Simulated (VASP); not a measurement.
# Which magnetic order does AlV2C take?

Aim: compare collinear orders of AlV2C. The start is a computed cell from the Materials Project.

Calculated with VASP 6.6.1; PBEsol, DFT+U (V d 2 eV), spin-polarised, from parallel moments; plane waves and PAW (V, Al, C), in the first sound run; inputs show where later runs differ.

This is a report of a sequence of runs, with most program output left out.

**1. The starting structure**

The structure is hexagonal, space group P6_3/mmc (No. 194). Conventional cell: a = 2.888 Å, b = 2.888 Å, c = 13.105 Å, α = 90.00°, β = 90.00°, γ = 120.00°. Nearest to V lie 3 C at 2.02 Å and 3 Al at 2.72 Å. Nearest to Al lie 6 V at 2.72 Å and 6 Al at 2.89 Å. Nearest to C lie 6 V at 2.02 Å. Farther neighbours are not listed.

Coordinates:

```xyz
8
Lattice="2.8876 0.0000 0.0000 -1.4438 2.5007 0.0000 0.0000 0.0000 13.1048" Properties=species:S:1:pos:R:3 pbc="T T T"
V     0.0000    1.6672   11.9728
V     1.4438    0.8336    1.1320
V     1.4438    0.8336    5.4204
V     0.0000    1.6672    7.6845
Al    1.4438    0.8336    9.8286
Al    0.0000    1.6672    3.2762
C     0.0000    0.0000    6.5524
C     0.0000    0.0000    0.0000
```

**2. Magnetic order, start order fm, signs ++++**

Each run starts from other signs of the moments at the same geometry and cutoff; gentle mixing helps it keep them. Any wave vector in a name is a fraction of the reciprocal vectors of the first cell as typed.

Contents of INCAR:

```
SYSTEM = AlV2C
PREC = Normal
ENCUT = 480
EDIFF = 1E-06
NELM = 150
ISMEAR = 0
SIGMA = 0.05
LREAL = .FALSE.
ALGO = Normal
GGA = PS
NBANDS = 31
ISPIN = 2
MAGMOM = 2 2 2 2 0 0 0 0
LDAU = .TRUE.
LDAUTYPE = 2
LDAUL = 2 -1 -1
LDAUU = 2 0 0
LDAUJ = 0 0 0
LDAUPRINT = 1
LASPH = .TRUE.
LMAXMIX = 4
LORBIT = 11
LWAVE = .FALSE.
LCHARG = .TRUE.
AMIX = 0.2
BMIX = 1E-04
AMIX_MAG = 0.8
BMIX_MAG = 1E-04
```

Contents of POSCAR:

```
AlV2C
1.0
    2.8875990726      0.0000000000      0.0000000000
   -1.4437995363      2.5007341528      0.0000000000
    0.0000000000      0.0000000000     13.1048231100
V Al C
4 2 2
Direct
    0.3333333333      0.6666666667      0.9136157800
    0.6666666667      0.3333333333      0.0863842200
    0.6666666667      0.3333333333      0.4136157800
    0.3333333333      0.6666666667      0.5863842200
    0.6666666667      0.3333333333      0.7500000000
    0.3333333333      0.6666666667      0.2500000000
    0.0000000000      0.0000000000      0.5000000000
    0.0000000000      0.0000000000      0.0000000000
```

Contents of KPOINTS:

```
Automatic mesh
0
Gamma
7 7 2
0 0 0
```

The projector-augmented-wave data sets are V, Al and C (PBE family, release 64).

The run is started by

```sh
$ mpirun -np 1 vasp_std
```

Run time: 44 s. Hardware: 1 MPI rank of Intel Xeon 6975P-C (Granite Rapids), shared host; peak memory 0.2 GiB.

The magnetic state follows from one typed start and may not be the lowest. The k-mesh is coarse for a metal. A U on the itinerant d states of such a compound is hard to justify; it moves the bands at the Fermi level. The PAW data sets were made with PBE, which is usual practice but a small mismatch for other functionals. The data set V keeps the semicore shell frozen, which is cheaper and a little less accurate.

Numbers from this step:

- electronic cycles: 19
- electrons: 34
- free energy (TOTEN): -60.8710 eV
- energy at zero smearing: -60.8682 eV
- Fermi energy: 7.622 eV
- moment of the cell, from the last line of the log: 0.6378 μB
- metallic: yes

Spin moment in the PAW sphere by atom:

| atom | spin moment in the PAW sphere (μB) |
| --- | --- |
| V1 | 0.156 |
| V2 | 0.156 |
| V3 | 0.156 |
| V4 | 0.156 |
| Al5 | -0.002 |
| Al6 | -0.002 |
| C7 | -0.014 |
| C8 | -0.014 |

Force by atom:

| atom | x (eV/Å) | y (eV/Å) | z (eV/Å) | size |
| --- | --- | --- | --- | --- |
| V1 | 0.0000 | 0.0000 | -0.0745 | 0.0745 |
| V2 | 0.0000 | 0.0000 | 0.0745 | 0.0745 |
| V3 | 0.0000 | 0.0000 | -0.0745 | 0.0745 |
| V4 | 0.0000 | 0.0000 | 0.0745 | 0.0745 |
| Al5 | 0.0000 | 0.0000 | 0.0000 | 0.0000 |
| Al6 | 0.0000 | 0.0000 | 0.0000 | 0.0000 |
| C7 | 0.0000 | 0.0000 | 0.0000 | 0.0000 |
| C8 | 0.0000 | 0.0000 | 0.0000 | 0.0000 |

Spin density in the ac plane at fractional y = 0.333, with atoms of V and Al within 0.2 Å of it.

Values in e/Å³, 24 rows by 15 columns, each cell a mean:
```
0.00 0.00 0.01 0.01 0.00 0.00 0.00 0.00 0.00 0.00 0.00 0.00 0.00 0.00 0.00
0.00 0.01 0.01 0.01 0.01 0.00 0.00 0.00 0.00 0.00 0.00 0.00 0.00 0.00 0.00
0.01 0.01 0.01 0.01 0.01 0.01 0.00 0.00 0.00 0.00 0.00 0.00 0.00 0.00 0.00
0.01 0.01 0.01 0.01 0.01 0.01 0.00 0.00 0.00 0.00 0.00 0.00 0.00 0.00 0.00
0.00 0.00 0.00 0.00 0.00 0.00 0.00 0.00 0.00 0.00 0.00 0.00 0.00 0.00 0.00
0.00 0.00 0.00 0.00 0.00 0.00 0.00 0.00 0.00 0.00 0.00 0.00 0.00 0.00 0.00
0.00 0.00 0.00 0.00 0.00 0.00 0.00 0.00 0.00 0.00 0.00 0.00 0.00 0.00 0.00
0.00 0.00 0.00 0.00 0.00 0.00 0.00 0.00 0.00 0.00 0.00 0.00 0.00 0.00 0.00
0.01 0.01 0.01 0.01 0.01 0.01 0.00 0.00 0.00 0.00 0.00 0.00 0.00 0.00 0.00
0.01 0.01 0.01 0.01 0.01 0.01 0.00 0.00 0.00 0.00 0.00 0.00 0.00 0.00 0.00
0.00 0.01 0.01 0.01 0.01 0.00 0.00 0.00 0.00 0.00 0.00 0.00 0.00 0.00 0.00
0.00 0.00 0.00 0.00 0.00 0.00 0.00 0.00 0.00 0.00 0.00 0.00 0.00 0.00 0.00
0.00 0.00 0.00 0.00 0.00 0.00 0.01 0.02 0.02 0.03 0.02 0.03 0.02 0.02 0.01
0.00 0.00 0.00 0.00 0.00 0.00 0.01 0.04 0.07 0.10 0.11 0.10 0.07 0.04 0.01
0.01 0.00 0.00 0.00 0.00 0.01 0.02 0.04 0.06 0.08 0.09 0.08 0.06 0.04 0.02
0.01 0.00 0.00 0.00 0.00 0.01 0.01 0.01 0.02 0.02 0.01 0.02 0.02 0.01 0.01
0.00 0.00 0.00 0.00 0.00 0.00 0.00 0.00 0.00 0.00 0.00 0.00 0.00 0.00 0.00
0.00 0.00 0.00 0.00 0.00 0.00 0.00 0.00 0.00 0.00 0.00 0.00 0.00 0.00 0.00
0.00 0.00 0.00 0.00 0.00 0.00 0.00 0.00 0.00 0.00 0.00 0.00 0.00 0.00 0.00
0.00 0.00 0.00 0.00 0.00 0.00 0.00 0.01 0.01 0.01 0.01 0.01 0.01 0.01 0.00
0.01 0.00 0.00 0.00 0.00 0.01 0.01 0.02 0.03 0.03 0.03 0.03 0.03 0.02 0.01
0.01 0.00 0.00 0.00 0.00 0.01 0.01 0.04 0.07 0.10 0.11 0.10 0.07 0.04 0.01
0.00 0.00 0.00 0.00 0.00 0.00 0.01 0.03 0.06 0.08 0.08 0.08 0.06 0.03 0.01
0.00 0.00 0.00 0.00 0.00 0.00 0.00 0.01 0.01 0.01 0.01 0.01 0.01 0.01 0.00
```
Columns run along a (2.9 Å), rows up along c (13.1 Å). Atoms in or near the plane, at fractional coordinates: V at (0.67, 0.09), V at (0.67, 0.41), Al at (0.67, 0.75).

Valence density in the ac plane at fractional y = 0.333, with atoms of V and Al within 0.2 Å of it. It is the smooth field of the valence electrons, not physical close to the nuclei.

Values in e/Å³, 24 rows by 15 columns, each cell a mean:
```
0.5 0.6 0.6 0.6 0.6 0.4 0.4 0.3 0.2 0.2 0.2 0.2 0.2 0.3 0.4
0.3 0.4 0.5 0.5 0.4 0.3 0.3 0.2 0.2 0.2 0.2 0.2 0.2 0.2 0.3
0.3 0.3 0.3 0.3 0.3 0.3 0.2 0.2 0.2 0.2 0.2 0.2 0.2 0.2 0.2
0.2 0.2 0.2 0.2 0.2 0.2 0.2 0.2 0.2 0.3 0.3 0.3 0.2 0.2 0.2
0.2 0.2 0.2 0.2 0.2 0.2 0.2 0.2 0.2 0.2 0.2 0.2 0.2 0.2 0.2
0.2 0.2 0.2 0.2 0.2 0.2 0.2 0.2 0.1 0.0 0.0 0.0 0.1 0.2 0.2
0.2 0.2 0.2 0.2 0.2 0.2 0.2 0.2 0.1 0.1 0.1 0.1 0.1 0.2 0.2
0.2 0.2 0.2 0.2 0.2 0.2 0.2 0.2 0.3 0.3 0.3 0.3 0.3 0.2 0.2
0.2 0.2 0.2 0.2 0.2 0.2 0.2 0.2 0.2 0.2 0.2 0.2 0.2 0.2 0.2
0.3 0.3 0.4 0.4 0.3 0.3 0.2 0.2 0.2 0.2 0.2 0.2 0.2 0.2 0.2
0.4 0.5 0.5 0.5 0.5 0.4 0.3 0.2 0.2 0.2 0.2 0.2 0.2 0.2 0.3
0.5 0.6 0.7 0.7 0.6 0.5 0.4 0.3 0.3 0.2 0.2 0.2 0.3 0.3 0.4
0.5 0.5 0.5 0.5 0.5 0.4 0.4 0.4 0.5 0.5 0.6 0.5 0.5 0.4 0.4
0.3 0.3 0.3 0.3 0.3 0.3 0.5 0.8 1.2 1.6 1.8 1.6 1.2 0.8 0.5
0.3 0.2 0.2 0.2 0.2 0.3 0.4 0.7 1.1 1.5 1.6 1.5 1.1 0.7 0.4
0.2 0.2 0.2 0.2 0.2 0.2 0.2 0.3 0.3 0.4 0.4 0.4 0.3 0.3 0.2
0.2 0.2 0.2 0.2 0.2 0.2 0.2 0.2 0.2 0.2 0.2 0.2 0.2 0.2 0.2
0.2 0.2 0.2 0.2 0.2 0.2 0.2 0.2 0.2 0.2 0.2 0.2 0.2 0.2 0.2
0.2 0.2 0.2 0.2 0.2 0.2 0.2 0.2 0.2 0.2 0.2 0.2 0.2 0.2 0.2
0.2 0.2 0.2 0.2 0.2 0.2 0.2 0.2 0.2 0.2 0.2 0.2 0.2 0.2 0.2
0.2 0.2 0.2 0.2 0.2 0.2 0.3 0.4 0.5 0.7 0.7 0.7 0.5 0.4 0.3
0.3 0.2 0.2 0.2 0.2 0.3 0.5 0.8 1.3 1.8 2.0 1.8 1.3 0.8 0.5
0.4 0.4 0.4 0.4 0.4 0.4 0.4 0.7 1.0 1.2 1.3 1.2 0.9 0.7 0.4
0.5 0.6 0.6 0.6 0.6 0.5 0.4 0.4 0.3 0.3 0.3 0.3 0.3 0.4 0.4
```
Columns run along a (2.9 Å), rows up along c (13.1 Å). Atoms in or near the plane, at fractional coordinates: V at (0.67, 0.09), V at (0.67, 0.41), Al at (0.67, 0.75).

The largest moment at the end is 0.16 μB, and the moments of the cell sum to 0.64 μB.

**3. Magnetic order, start order AFM 1, signs +-+-**

This step: PBEsol, DFT+U (V d 2 eV), spin-polarised, from moments of both signs; plane waves and PAW (V, Al, C) (VASP 6.6.1).

INCAR: that of step 2 with these lines changed.

```diff
@@ -12,3 +12,3 @@
 ISPIN = 2
-MAGMOM = 2 2 2 2 0 0 0 0
+MAGMOM = 2 -2 2 -2 0 0 0 0
 LDAU = .TRUE.
```

POSCAR is that of step 2.

KPOINTS is that of step 2.

The run is started by

```sh
$ mpirun -np 1 vasp_std
```

Elapsed: 44 s, on 1 MPI rank; peak memory 0.19 GiB.

Numbers from this step:

| Item | Value |
| --- | --- |
| electronic cycles | 18 |
| free energy (TOTEN) | -60.8659 eV |
| energy at zero smearing | -60.8605 eV |
| Fermi energy | 7.598 eV |

The spin moment in the PAW sphere vanishes on all atoms.

Force by atom:

| atom | x (eV/Å) | y (eV/Å) | z (eV/Å) | size |
| --- | --- | --- | --- | --- |
| V1 | 0.0000 | 0.0000 | -0.0849 | 0.0849 |
| V2 | 0.0000 | 0.0000 | 0.0849 | 0.0849 |
| V3 | 0.0000 | 0.0000 | -0.0849 | 0.0849 |
| V4 | 0.0000 | 0.0000 | 0.0849 | 0.0849 |
| Al5 | 0.0000 | 0.0000 | 0.0000 | 0.0000 |
| Al6 | 0.0000 | 0.0000 | 0.0000 | 0.0000 |
| C7 | 0.0000 | 0.0000 | 0.0000 | 0.0000 |
| C8 | 0.0000 | 0.0000 | 0.0000 | 0.0000 |

Valence density in the ac plane at fractional y = 0.333, with atoms of V and Al within 0.2 Å of it. It is the smooth field of the valence electrons, not physical close to the nuclei.

Ten even steps from '_' (0.0 e/Å³) to '@' (2.0 e/Å³), each cell a mean:
```
::::----::::......______......
..::::::::......__________....
..............______________..
____________..................
____________......______......
______________________________
______________________________
____________..................
____________..................
..............______________..
..::::::::......__________....
::::----::::........__........
::::::::::::..::::::::::::::..
............::--**%%@@%%**--::
..________....--++##%%##++--..
____________..................
______________________________
______________________________
______________________________
______________________________
____________....::------::....
............::==**@@@@@@**==::
............::--==******==--::
::::----::::..................
```
Columns run along a (2.9 Å), rows up along c (13.1 Å). Atoms in or near the plane, at fractional coordinates: V at (0.67, 0.09), V at (0.67, 0.41), Al at (0.67, 0.75).

The largest moment at the end is 0.00 μB, and the moments of the cell sum to 0.00 μB.

**4. Magnetic order, start order AFM 2, signs ++--**

INCAR: that of step 3 with these lines changed.

```diff
@@ -12,3 +12,3 @@
 ISPIN = 2
-MAGMOM = 2 -2 2 -2 0 0 0 0
+MAGMOM = 2 2 -2 -2 0 0 0 0
 LDAU = .TRUE.
@@ -23,3 +23,3 @@
 LWAVE = .FALSE.
-LCHARG = .TRUE.
+LCHARG = .FALSE.
 AMIX = 0.2
```

POSCAR is that of step 3.

KPOINTS is that of step 3.

The run is started by

```sh
$ mpirun -np 1 vasp_std
```

Run time: 53 s. Hardware: 1 MPI rank; peak memory 0.2 GiB.

The largest moment at the end is 0.27 μB, and the moments of the cell sum to 0.00 μB.

**5. Magnetic order, start order AFM 3, signs +--+**

INCAR: that of step 4 with these lines changed.

```diff
@@ -12,3 +12,3 @@
 ISPIN = 2
-MAGMOM = 2 2 -2 -2 0 0 0 0
+MAGMOM = 2 -2 -2 2 0 0 0 0
 LDAU = .TRUE.
```

POSCAR is that of step 4.

KPOINTS is that of step 4.

The run is started by

```sh
$ mpirun -np 1 vasp_std
```

It took 37 s on 1 MPI rank; peak memory 0.2 GiB.

The spin moment in the PAW sphere vanishes on all atoms.

The largest moment at the end is 0.00 μB, and the moments of the cell sum to 0.00 μB.

**6. Magnetic order, start order ferri 4, signs +++-**

INCAR: that of step 5 with these lines changed.

```diff
@@ -12,3 +12,3 @@
 ISPIN = 2
-MAGMOM = 2 -2 -2 2 0 0 0 0
+MAGMOM = 2 2 2 -2 0 0 0 0
 LDAU = .TRUE.
```

POSCAR is that of step 5.

KPOINTS is that of step 5.

The run is started by

```sh
$ mpirun -np 1 vasp_std
```

Run time: 59 s. Hardware: 1 MPI rank; peak memory 0.2 GiB.

Spin moment in the PAW sphere by atom:

| atom | spin moment in the PAW sphere (μB) |
| --- | --- |
| V1 | 0.157 |
| V2 | 0.157 |
| V3 | 0.155 |
| V4 | 0.155 |
| Al5 | -0.002 |
| Al6 | -0.002 |
| C7 | -0.014 |
| C8 | -0.014 |

The largest moment at the end is 0.16 μB, and the moments of the cell sum to 0.64 μB.

**7. The series together**

Times are for 1 MPI rank of Intel Xeon 6975P-C (Granite Rapids), shared host. The runs compared:

| no. | start order | energy at zero smearing less the lowest (eV) | moment of the cell, from the last line of the log (μB) | time | memory (GiB) |
| --- | --- | --- | --- | --- | --- |
| 1 | fm | 0 | 0.6378 | 44 s | 0.2 |
| 2 | afm 1 | 0.007741 | 0 | 44 s | 0.19 |
| 3 | afm 2 | 0.01254 | 0 | 53 s | 0.2 |
| 4 | afm 3 | 0.007742 | 0 | 37 s | 0.2 |
| 5 | ferri 4 | 1.85e-6 | 0.6385 | 59 s | 0.2 |

**8. No spin polarisation**

This step: PBEsol, DFT+U (V d 2 eV), no spin polarisation; plane waves and PAW (V, Al, C) (VASP 6.6.1).

A run without spin shows what magnetism as such gains.

INCAR: that of step 6 with these lines changed.

```diff
@@ -10,5 +10,3 @@
 GGA = PS
-NBANDS = 31
-ISPIN = 2
-MAGMOM = 2 2 2 -2 0 0 0 0
+NBANDS = 25
 LDAU = .TRUE.
```

POSCAR is that of step 6.

KPOINTS is that of step 6.

The run is started by

```sh
$ mpirun -np 1 vasp_std
```

Run time: 19 s. Hardware: 1 MPI rank; peak memory 0.16 GiB.

This run has no spin polarisation, although V can carry a moment.

This step gave:

```yaml
electronic_cycles: 19
free_energy_toten: -60.8659 eV
energy_at_zero_smearing: -60.8605 eV
fermi_energy: 7.598 eV
```

Force by atom:

| atom | x (eV/Å) | y (eV/Å) | z (eV/Å) | size |
| --- | --- | --- | --- | --- |
| V1 | 0.0000 | 0.0000 | -0.0857 | 0.0857 |
| V2 | 0.0000 | 0.0000 | 0.0857 | 0.0857 |
| V3 | 0.0000 | 0.0000 | -0.0857 | 0.0857 |
| V4 | 0.0000 | 0.0000 | 0.0857 | 0.0857 |
| Al5 | 0.0000 | 0.0000 | 0.0000 | 0.0000 |
| Al6 | 0.0000 | 0.0000 | 0.0000 | 0.0000 |
| C7 | 0.0000 | 0.0000 | 0.0000 | 0.0000 |
| C8 | 0.0000 | 0.0000 | 0.0000 | 0.0000 |

Energy at zero smearing: -60.86047 eV.

**9. Summary**

This step: collinear magnetic orders, PBEsol, DFT+U (V d 2 eV); plane waves and PAW (VASP 6.6.1).

Derived from the runs above.

Numbers from this step:

```
mean moment in the lowest run : 0.156 μB
```

Orders, by row:

| order | signs | energy above the lowest (meV/magnetic atom) | total moment (μB) | mean moment on carriers (μB) | gap on the mesh (eV) | signs at the end, of the atoms given a moment |
| --- | --- | --- | --- | --- | --- | --- |
| fm | ++++ | 0 | 0.6378 | 0.156 | 0 | ++++ |
| afm 1 | +-+- | 1.94 | 0 | 0 | 0 | 0000 |
| afm 2 | ++-- | 3.13 | 0 | 0.265 | 0 | ++-- |
| afm 3 | +--+ | 1.94 | 0 | 0 | 0 | 0000 |
| ferri 4 | +++- | 0 | 0.6385 | 0.156 | 0 | ++++ |
| nm |  | 1.94 | 0 | 0 | 0 | - |

**10. Summary of results**

| Item | Value |
| --- | --- |
| mean moment in the lowest run | 0.156 μB |

In words: The lowest run started as fm and holds 0.16 μB on average over the atoms that were given a moment; the next state, from afm 1, lies 1.9 meV a magnetic atom higher. The starts fm and ferri 4 ended within 0.5 meV of each other, with moments of like size, so they probably reached one state. It ends with the signs ++++ and a net moment of 0.64 μB a cell: all moments parallel. The starts afm 1, afm 3 and ferri 4 ended with other signs than typed, or lost moments. On this k mesh the moments and energy differences of a metal are not converged, and no denser mesh was tried, so the order found is tentative. Only these collinear orders were tried, and their comparison leaves spin-orbit coupling out.

[Lines on the potential files, build, host, timing and source positions are cut from VASP's logs without a mark.]

[Logs are printed without paths, hosts, clocks, repeated set-up lines and the standing remarks that a program may print on its own settings, such as how far it seeks lower states.]

[Hosts, paths, dates, database ids (printed as entryN), source tags and the programs' standing remarks are cut or masked in the printed files.]

[Runs that stopped without an error message from VASP are left out.]

[In band tables of VASP the shares of atoms and orbitals are scaled to a sum of 1 inside the atoms' spheres.]
